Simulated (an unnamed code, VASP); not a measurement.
# YN in two plane-wave programs

One calculation is typed for both programs; each brings its own data sets and cutoff. How far apart do they land?

Calculated with the unnamed code; plane waves, with VASP 6.6.1 beside it; single point at PBEsol.

### Step 1. The structure

The structure is cubic, space group Fm-3m (No. 225). The conventional cell has a = 4.894 Å, b = 4.894 Å, c = 4.894 Å, α = 90.00°, β = 90.00°, γ = 90.00°. Y has 6 N at 2.45 Å nearest. Nearest to N lie 6 Y at 2.45 Å. Farther neighbours and most contacts between anions are not listed.

Coordinates:

```cif
data_structure
_symmetry_space_group_name_H-M 'P 1'
_symmetry_Int_Tables_number 1
_cell_length_a 3.4602
_cell_length_b 3.4602
_cell_length_c 3.4602
_cell_angle_alpha 60.000
_cell_angle_beta 60.000
_cell_angle_gamma 60.000
_cell_volume 29.30
loop_
_atom_site_label
_atom_site_type_symbol
_atom_site_fract_x
_atom_site_fract_y
_atom_site_fract_z
_atom_site_occupancy
Y1 Y 0.50000 0.50000 0.50000 1
N2 N 0.00000 0.00000 0.00000 1
```

### Step 2. The unnamed code: single point, PBEsol

The unnamed code runs on its default PAW (the set named soft_2) files.

A single point gives forces, pressure and levels at one fixed geometry, so differences don't come from the geometry; what else differs is listed under the comparison.

input.yaml

```yaml
crystal:
  lattice:
    - [0.0, 2.44675, 2.44675]
    - [2.44675, 0.0, 2.44675]
    - [2.44675, 2.44675, 0.0]
  atoms:
    - { symbol: "Y", position: [0.5, 0.5, 0.5] }
    - { symbol: "N", position: [0.0, 0.0, 0.0] }
hamiltonian:
  xc: pbesol
  pseudopotentials: { kind: paw }
kpoints:
  mp_grid: { grid: [8, 8, 8] }
scf:
  occupations: { method: gaussian, width: 0.05 }
  n_extra_bands: 4
output:
  forces: true
  stress: true
  eigenvalues: true
```

Launch:

```console
dft run input.yaml --threads 2 --pin off --max-ram 4608MiB --backend cpu --events-out ev --progress --plain --runs-dir out
```

Numbers of over 12 decimals in the logs are rounded to 6 here.

Output:

```text
scf.n_extra_bands = 4 over 8 filled bands (N_el = 16.0): the run solves 12 bands
Engine: dft, aarch64-unknown-linux-gnu
Pseudopotentials: kind: paw
Pseudopotential: Y, paw, valence charge 11, recommended cutoff 420 eV (normal), Y.paw
Pseudopotential: N, paw, valence charge 5, recommended cutoff 420 eV (normal), N.paw
Functional definition: PBEsol
  exchange = pbesol_x
  correlation = pbesol_c
Crystal: 2 atoms, lattice volume = 29.295 Å³
Basis set: ecut = 420 eV, 537 PW (Γ), exchange–correlation on 48×48×48 points (8 copies of the dense FFT grid, shifted against one another)
Bands: 12, of which v1, the nominal top of the filled ones, is band 8 counted from 1 (7 counted from 0)
Symmetry: 48 space group operations
Space group: Fm-3m (ITA 225), of the structure as read, at distance tolerance 3.1e-5 Å
k-points: 29 of 512
Non-local potential: Y, projectors of the file, l = 0: 3, l = 1: 2, l = 2: 2, l = 3: 1
Non-local potential: N, projectors of the file, l = 0: 2, l = 1: 2, l = 2: 1
PAW form: soft (Blöchl's): semilocal exchange-correlation on the pseudo side does not see the compensation charge
PAW frozen core: Y, regenerated for the run's functional, and the local potential with it (the file was generated under x = pbe(κ = 0.804, μ = 0.219515), c = pbe(β = 0.066725))
PAW frozen core: N, regenerated for the run's functional, and the local potential with it (the file was generated under x = pbe(κ = 0.804, μ = 0.219515), c = pbe(β = 0.066725))
PAW one-centre angular grid: Y, 590 points (default); XC on 64 Gauss nodes
PAW one-centre angular grid: N, 110 points (default); XC on 64 Gauss nodes
Initial density: superposition of atomic densities (neutral atoms: chi_scale 0, normalization atom), corrected by the library's trained network
Initial wavefunctions: pseudopotential atomic-orbital guess
Functional: x = pbesol(κ = 0.804, μ = 0.123457), c = pbesol(β = 0.046)
SCF iter   1: F=—  HF=-4177.245700 eV  |F-HF|=—  |Δ(HF+E_count)|=         —  Δρ=1.44e-2  dr2=7.23e-2  ethr=1.77e-3  ⟨swp⟩=5.4  Hψ=1823  notcnv=0
preconditioner: auto → none  [insulator: Δε(μ)=0.079 eV  Ē_g=16.869 eV  σ=0.050 eV  W_gap=0.74  n_scr=8 (ndim 8)  ℏωp=25.7 eV  f_vac=0.000  D(μ)=0.14/eV (n_scr^D=0)  ε∞_Penn≈3.3]
SCF iter   2: F=—  HF=-4177.232034 eV  |F-HF|=—  |Δ(HF+E_count)|=   1.37e-2  Δρ=2.84e-3  dr2=3.25e-3  ethr=4.52e-4  ⟨swp⟩=1.9  Hψ=629  notcnv=0
SCF iter   3: F=—  HF=-4177.231458 eV  |F-HF|=—  |Δ(HF+E_count)|=   5.76e-4  Δρ=5.69e-4  dr2=7.18e-5  ethr=2.03e-5  ⟨swp⟩=2.0  Hψ=416  notcnv=0
SCF iter   4: F=—  HF=-4177.231463 eV  |F-HF|=—  |Δ(HF+E_count)|=   5.02e-6  Δρ=9.71e-5  dr2=1.59e-6  ethr=4.49e-7  ⟨swp⟩=2.3  Hψ=467  notcnv=0
iter 5 did not close the SCF: its close was put off for the readings that it lacked (scf_convergence_deferred on its scf_iter line)
SCF iter   5: F=-4177.231464 eV  HF=-4177.231464 eV  |F-HF|=7.65e-10  |Δ(HF+E_count)|=   1.02e-6  Δρ=1.04e-5  dr2=3.06e-8  ethr=9.94e-9  ⟨swp⟩=2.6  Hψ=564  notcnv=0
SCF iter   6: F=-4177.231464 eV  HF=-4177.231464 eV  |F-HF|=9.46e-11  |Δ(HF+E_count)|=   8.72e-9  Δρ=7.33e-7  dr2=1.42e-10  ethr=1.91e-10  ⟨swp⟩=2.0  Hψ=1076  notcnv=0
SCF 1 converged in 6 iterations: F = -4177.231464 eV  dr2 = 1.42e-10
  greatest PAW one-centre occupation: 0.993 electrons in one spin orbital (limit 2), on the Y atom at site 0 (counted from 0), in its partial waves of l = 0
SCF converged after 6 iterations
Free energy (F): -4177.231464 eV
Harris-Foulkes:  -4177.231464 eV  (|F-HF|=9.46e-11)
Internal energy: -4177.231371 eV  (E = F + TS)
E sigma→0 (E₀):  -4177.231418 eV
Entropy (-TS):   -0.000093 eV (-0.046 meV/atom)
Fermi energy:    11.842743 eV
--- Per-component energies (eV) ---
  E_band       = -52.109419
  E_kinetic    = 436.088293
  E_local      = -605.540940  (includes V_loc(G=0)·N_el)
  E_nonlocal   = 96.425297
  E_hartree    = 185.405411
  E_xc         = -233.192410
  E_vxc        = -276.776107  (∫ρ·V_xc dr)
  E_paw        = -2895.352432  (= ΣΔE_a)
  E_vpaw       = -73.116883  (= ΣTr[D̂ρ^β])
  E_aug_tail   = 0.000093  (compensation charges beyond the density's cutoff)
  E_ewald      = -1161.241556
  E_core_change = 0.176872  (= ΣΔE_core)
  E_smearing   = -0.000093  (= −TS)
  E_closure    = 0.000000  (closes the sum)
  Σ components = -4177.231464   (vs F -4177.231464, Δ=0.00e0)
--- Forces (eV/Å), atoms counted from 1 ---
  atom   1  Y      0.00000000     0.00000000    -0.00000000
  atom   2  N     -0.00000000     0.00000000     0.00000000
  max |Σ_I F_I| component: 1.33e-29 eV/Å
--- Stress (GPa, compression-positive) ---
       -3.686202       0.000000      -0.000000
        0.000000      -3.686202       0.000000
       -0.000000       0.000000      -3.686202
  P = ⅓ Tr σ = -3.6862 GPa (-36.862 kbar)
--- Band table (eV; the first three rows and the last of 29) ---
  k-point 0: bands = [... 4 lower, -1.0494, 11.7863, 11.7863, 11.7863, 14.8755, 14.8755, 14.8755, 15.8426]
  k-point 1: bands = [... 4 lower, -0.7823, 10.8646, 11.2819, 11.2819, 14.9833, 15.2535, 15.2535, 16.7083]
  k-point 2: bands = [... 4 lower, -0.1579, 9.3288, 10.4066, 10.4066, 15.3924, 16.2238, 16.2238, 18.2436]
  k-point 28: bands = [... 4 lower, -0.1227, 9.6207, 10.2203, 10.2203, 15.7438, 15.7438, 19.0821, 19.7191]
```

It took 0.98 s on 2 threads of Arm Neoverse N1, shared host; peak memory 0.26 GiB.

Reading the cycles: dr2 is the Hartree energy of the density residual (eV), the measure of convergence; HF is the Harris–Foulkes estimate of the energy, which meets the free energy F at convergence.

The run ends at a pressure of -3.69 GPa.

### Step 3. VASP: single point, PBEsol

The same cell, functional, mesh and smearing now go to VASP, with its own data sets and cutoff.

Lines of VASP's logs that name or quote its potential files are left out.

INCAR

```
SYSTEM = YN
PREC = Accurate
ENCUT = 520
EDIFF = 1E-05
NELM = 100
ISMEAR = 0
SIGMA = 0.05
LREAL = .FALSE.
ALGO = Normal
GGA = PS
NBANDS = 14
LASPH = .TRUE.
LORBIT = 11
LWAVE = .FALSE.
LCHARG = .FALSE.
KPAR = 4
```

POSCAR

```
YN
1.0
    0.0000000000      2.4467500000      2.4467500000
    2.4467500000      0.0000000000      2.4467500000
    2.4467500000      2.4467500000      0.0000000000
Y N
1 1
Direct
    0.5000000000      0.5000000000      0.5000000000
    0.0000000000      0.0000000000      0.0000000000
```

KPOINTS

```
Automatic mesh
0
Gamma
8 8 8
0 0 0
```

Potentials, in the order of the species: Y_sv and N (PBE family, release 64).

Launch:

```console
mpirun -np 4 vasp_std
```

Output:

```text
[banner, memory and clock lines left out]
running    4 mpi-ranks, on    1 nodes
 distrk:  each k-point on    1 cores,    4 groups
 distr:  one band on    1 cores,    1 groups

 POSCAR found type information on POSCAR Y N
 POSCAR found :  2 types and       2 ions
|                                                                             |
|               ----> ADVICE to this user running VASP <----                  |
|                                                                             |
|     You enforced a specific xc type in the INCAR file but a different       |
|     [... a line on the potential file left out ...]
|     I HOPE YOU KNOW WHAT YOU ARE DOING!                                     |
|                                                                             |

 LDA part: xc-table for (Slater+PW92), standard interpolation
 POSCAR, INCAR and KPOINTS ok, starting setup
 FFT: planning ... GRIDC
 FFT: planning ... GRID_SOFT
 FFT: planning ... GRID
 WAVECAR not read
 entering main loop
       N       E                     dE             d eps       ncg     rms          rms(c)
DAV:   1     0.517621754252E+02    0.51762E+02   -0.81453E+03   812   0.114E+03
DAV:   2    -0.187294620075E+02   -0.70492E+02   -0.64866E+02  1124   0.240E+02
DAV:   3    -0.223714708056E+02   -0.36420E+01   -0.36208E+01  1014   0.463E+01
DAV:   4    -0.225071761768E+02   -0.13571E+00   -0.13562E+00  1068   0.691E+00
DAV:   5    -0.225089744897E+02   -0.17983E-02   -0.17982E-02   984   0.716E-01    0.317E+01
DAV:   6    -0.193603385852E+02    0.31486E+01   -0.89922E+00   914   0.249E+01    0.335E+01
DAV:   7    -0.191612553287E+02    0.19908E+00   -0.85690E-01   978   0.685E+00    0.239E+01
DAV:   8    -0.191366141513E+02    0.24641E-01   -0.32031E-01  1040   0.470E+00    0.818E+00
DAV:   9    -0.191203701488E+02    0.16244E-01   -0.33342E-02   854   0.169E+00    0.112E+00
DAV:  10    -0.191207084600E+02   -0.33831E-03   -0.18195E-03  1076   0.364E-01    0.645E-01
DAV:  11    -0.191207608601E+02   -0.52400E-04   -0.21478E-04   878   0.139E-01    0.179E-01
DAV:  12    -0.191207539486E+02    0.69115E-05   -0.33379E-05   936   0.447E-02
   1 F= -.19120754E+02 E0= -.19120704E+02  d E =-.100889E-03
```

Parts of OUTCAR (step 3):

```text
ion  position               nearest neighbor table
   1  0.500  0.500  0.500-   2 2.45   2 2.45   2 2.45   2 2.45   2 2.45   2 2.45
   2  0.000  0.000  0.000-   1 2.45   1 2.45   1 2.45   1 2.45   1 2.45   1 2.45

  LATTYP: Found a face centered cubic cell.
 ALAT       =     4.8935000000

 Subroutine GETGRP returns: Found 48 space group operations
 (whereof 48 operations were pure point group operations)

The static configuration has the point symmetry O_h .

 Found     29 irreducible k-points:

   k-points           NKPTS =     29   k-points in BZ     NKDIM =     29   number of bands    NBANDS=     14

   dimension x,y,z NGX =    28 NGY =   28 NGZ =   28
   dimension x,y,z NGXF=    56 NGYF=   56 NGZF=   56

   ENCUT  =  520.0 eV  38.22 Ry    6.18 a.u.   6.43  6.43  6.43*2*pi/ulx,y,z

   NELECT =      16.0000    total number of electrons

 k-points in reciprocal lattice and weights: Automatic mesh
   0.00000000  0.00000000  0.00000000       0.002
   0.12500000  0.00000000  0.00000000       0.016
   0.25000000  0.00000000  0.00000000       0.016
   0.37500000  0.00000000  0.00000000       0.016
   0.50000000  0.00000000  0.00000000       0.008
   0.12500000  0.12500000  0.00000000       0.012
   0.25000000  0.12500000  0.00000000       0.047
   0.37500000  0.12500000  0.00000000       0.047
   0.50000000  0.12500000  0.00000000       0.047
[...]
-0.37500000  0.50000000  0.12500000       0.023
  -0.25000000  0.50000000  0.25000000       0.012

 average (electrostatic) potential at core
       1 -34.4458       2 -62.7993

 E-fermi :   4.0483

 k-point     1 :       0.0000    0.0000    0.0000
  band No.  band energies     occupation
    ...
      4     -16.3861      2.00000
      5      -8.8651      2.00000
      6       3.9938      1.87660
      7       3.9938      1.87660
      8       3.9938      1.87660
      9       7.0787      0.00000
     10       7.0787      0.00000
     11       7.0787      0.00000
     12       8.0375      0.00000
     13       9.0791      0.00000
    ...

 k-point     2 :       0.1250    0.0000    0.0000
  band No.  band energies     occupation
    ...
      4     -16.3988      2.00000
      5      -8.5948      2.00000
      6       3.0693      2.00000
      7       3.4900      2.00000
      8       3.4900      2.00000
      9       7.1858      0.00000
     10       7.4565      0.00000
     11       7.4565      0.00000
     12       8.9068      0.00000
     13       9.8457      0.00000
    ...

 k-point     3 :       0.2500    0.0000    0.0000
  band No.  band energies     occupation
    ...
      4     -16.4291      2.00000
      5      -7.9624      2.00000
      6       1.5288      2.00000
      7       2.6151      2.00000
      8       2.6151      2.00000
      9       7.5949      0.00000
     10       8.4267      0.00000
     11       8.4267      0.00000
     12      10.4482      0.00000
     13      11.5176      0.00000
    ...

  Total       -0.6948651     -0.6948651     -0.6948651     -0.0000000      0.0000000      0.0000000
  in kB      -38.0025118    -38.0025118    -38.0025118     -0.0000000      0.0000000      0.0000000
  external PRESSURE =     -38.0025118 kB  Pullay stress =       0.0000000 kB

  energy-cutoff  :      520.00
  volume of cell :       29.30
      direct lattice vectors                 reciprocal lattice vectors
     0.000000000  2.446750000  2.446750000    -0.204352713  0.204352713  0.204352713
     2.446750000  0.000000000  2.446750000     0.204352713 -0.204352713  0.204352713
     2.446750000  2.446750000  0.000000000     0.204352713  0.204352713 -0.204352713

 POSITION                                       TOTAL-FORCE (eV/Angst)
 -----------------------------------------------------------------------------------
      2.44675      2.44675      2.44675         0.000000     -0.000000      0.000000
      0.00000      0.00000      0.00000        -0.000000      0.000000     -0.000000
 -----------------------------------------------------------------------------------
    total drift:                                0.000000      0.000000      0.000000

  FREE ENERGIE OF THE ION-ELECTRON SYSTEM (eV)
  ---------------------------------------------------
  free  energy   TOTEN  =       -19.1207539486 eV

  energy  without entropy=      -19.1206530599  energy(sigma->0) =      -19.12070350

 total charge
# of ion       s       p       d       f       tot
--------------------------------------------------
    1        2.195   6.539   1.070   0.093   9.897
    2        1.238   2.395   0.000   0.000   3.633
--------------------------------------------------
tot          3.433   8.934   1.070   0.093  13.530

[... 3 further parts left out ...]
```

The run ends at a pressure of -3.80 GPa.

### Step 4. Comparison

Known differences besides the PAW data sets themselves: the cutoff is 420 eV in the unnamed code and 520 eV in VASP; the unnamed code makes its cores anew for this functional, VASP keeps those of its PBE data sets. Total energies have different zeros and are not compared.

The two programs side by side:

| quantity | unnamed code | VASP | difference |
| --- | --- | --- | --- |
| pressure (GPa) | -3.69 | -3.80 | +0.11 |
| gap on the k mesh (eV) | 0.113 | 0.109 | +0.004 |

The unnamed code's pressure holds a Pulay correction of 0.30 GPa; VASP's holds none.

### Step 5. Looking for the cause

An all-electron run, which needs no data sets, serves as referee.

| run | difference in gap on the k mesh (eV) |
| --- | --- |
| as above | 0.0039 |
| unnamed code's all-electron LAPW method | 0.0025 |

The further unnamed-code run took 6.5 s on 2 threads of Arm Neoverse N1, shared host.

### Step 6. Summary of results

| Quantity | Value |
| --- | --- |
| difference in gap on the k mesh (single point, PBEsol) | 0.0039 eV |

The difference in gap on the k mesh is 0.0039 eV (single point, PBEsol), within the 0.08 eV picked in this series as the mark of a large difference. For single point, PBEsol: the unnamed code's all-electron LAPW method cuts the difference in gap on the k mesh from 0.0039 to 0.0025 eV; whether that points to the cause isn't shown, since only the unnamed code's side was varied. The all-electron run, which needs no data set, lies 0.0025 eV from VASP and 0.0014 eV from the unnamed code's PAW result, so it sides with the unnamed code. Differences of this kind measure data sets and numerical settings, not the functional's error against experiment.

[Lines on the potential files, build, host, timing and source positions are cut from VASP's logs without a mark.]

[Logs are printed without paths, hosts, clocks, repeated set-up lines and the standing remarks that a program may print on its own settings, such as how far it seeks lower states.]

[Hosts, paths, dates, database ids (printed as entryN), source tags and the programs' standing remarks are cut or masked in the printed files.]
